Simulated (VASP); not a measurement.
## ErO: single point with PBE

ErO:

```xyz
4
Lattice="3.9632 0.0000 0.0000 -1.9816 3.4323 0.0000 0.0000 0.0000 4.7608" Properties=species:S:1:pos:R:3 pbc="T T T"
Er    1.9816    1.1441    1.1902
Er    0.0000    2.2882    3.5706
O     1.9816    1.1441    3.5706
O     0.0000    2.2882    1.1902
```

The cell comes from a database or a generator and needn't be the stable form of this composition.

```json
{
 "Program": "VASP 6.6.1",
 "Task": "single point",
 "Functional": "PBE",
 "Potentials or basis": "VASP PAW PBE potentials, release 64 (Er, O)",
 "Cutoff": "520 eV",
 "k mesh": "8 × 8 × 6",
 "Occupations": "fermi-dirac, width 0.05 eV",
 "Spin": "collinear spin, ferromagnetic start",
 "Starting moments": "[3.0, 3.0, 0.0, 0.0] μB"
}
```

```json
{"Pressure": "4.6 GPa", "Band gap on the k mesh": "none (metal or under the smearing width)", "Net moment": "4.19 μB per cell", "Site moments": "Er +2.32; O -0.02 μB", "Valence electrons inside the program's atomic spheres": "Er 19.75; O 5.03"}
```

Stress tensor (GPa, compression positive):
```
3.81 0.00 0.00
0.00 3.81 0.00
0.00 0.00 6.17
```

Levels at points of the mesh, in eV from the Fermi level:
Spin up:
```csv
k point,band 28,band 29,band 30,band 31,band 32,band 33
"(0.00, 0.00, 0.00)",-1.75,-1.64,-1.64,-0.73,2.07,2.07
"(0.50, 0.00, 0.00)",-1.74,-1.65,-1.49,0.81,0.83,1.15
"(0.00, 0.00, 0.50)",-1.79,-1.76,-1.76,1.12,1.12,4.43
"(0.50, 0.00, 0.50)",-1.81,-1.70,-1.70,1.58,1.58,3.83
```
Spin down:
```
           k point  band 24  band 25  band 26  band 27  band 28  band 29
(0.00, 0.00, 0.00)    -0.18    -0.18    -0.16    -0.16     0.25     0.43
(0.50, 0.00, 0.00)    -0.35    -0.16     0.01     0.05     0.23     0.30
(0.00, 0.00, 0.50)    -0.40    -0.08    -0.08    -0.08    -0.08     0.52
(0.50, 0.00, 0.50)    -0.26    -0.04    -0.04     0.21     0.21     0.50
```

It took 13 min on 1 thread of Intel(R) Xeon(R) Platinum 8488C (Sapphire Rapids) (shared host), peak memory 0.32 GiB.

Caveat: the magnetic or orbital state may not be the lowest; spin-orbit coupling is left out, which moves the levels of the heavy elements; without U or exact exchange the f levels are misplaced, which can close gaps and shift moments and volumes. The state reached can hang on the start; a lower one may exist.
